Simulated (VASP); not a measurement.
GaIr, 2 atoms in the cell. Symmetry: Pm-3m, No. 221, cubic system. Conventional cell: a = 3.004 Å, b = 3.004 Å, c = 3.004 Å, α = 90.00°, β = 90.00°, γ = 90.00°. Ir (site symmetry m-3m) is surrounded by 8 Ga at 2.60 Å. Ga (site symmetry m-3m) is surrounded by 8 Ir at 2.60 Å. 

| Item | Value |
| --- | --- |
| Program | VASP 6.6.1 |
| Task | single point |
| Functional | PBE |
| Potentials or basis | VASP PAW PBE potentials, release 64 (Ir, Ga_d) |
| Cutoff | 520 eV |
| k mesh | 9 × 9 × 9 |
| Occupations | fermi-dirac, width 0.05 eV |
| Spin | no spin polarisation |
| Further INCAR settings | ALGO = Normal; EDIFF = 1e-07; NBANDS = 18 |

Potentials or basis: VASP PAW PBE potentials, release 64 (Ir, Ga_d).

Run with:

```sh
$ cat potpaw_PBE.64/Ir/POTCAR potpaw_PBE.64/Ga_d/POTCAR > POTCAR
$ mpirun -np 1 vasp_std > vasp.out
```

Hardware: 1 thread of AMD EPYC 9R45 (Zen 5), with other jobs on the host.

Question: Estimate the wall time of this run.

Answer: Run time: 11 s on 1 thread of AMD EPYC 9R45 (Zen 5), on a shared host, peak memory 0.12 GiB. Counts: scf iterations 14, k points 35.
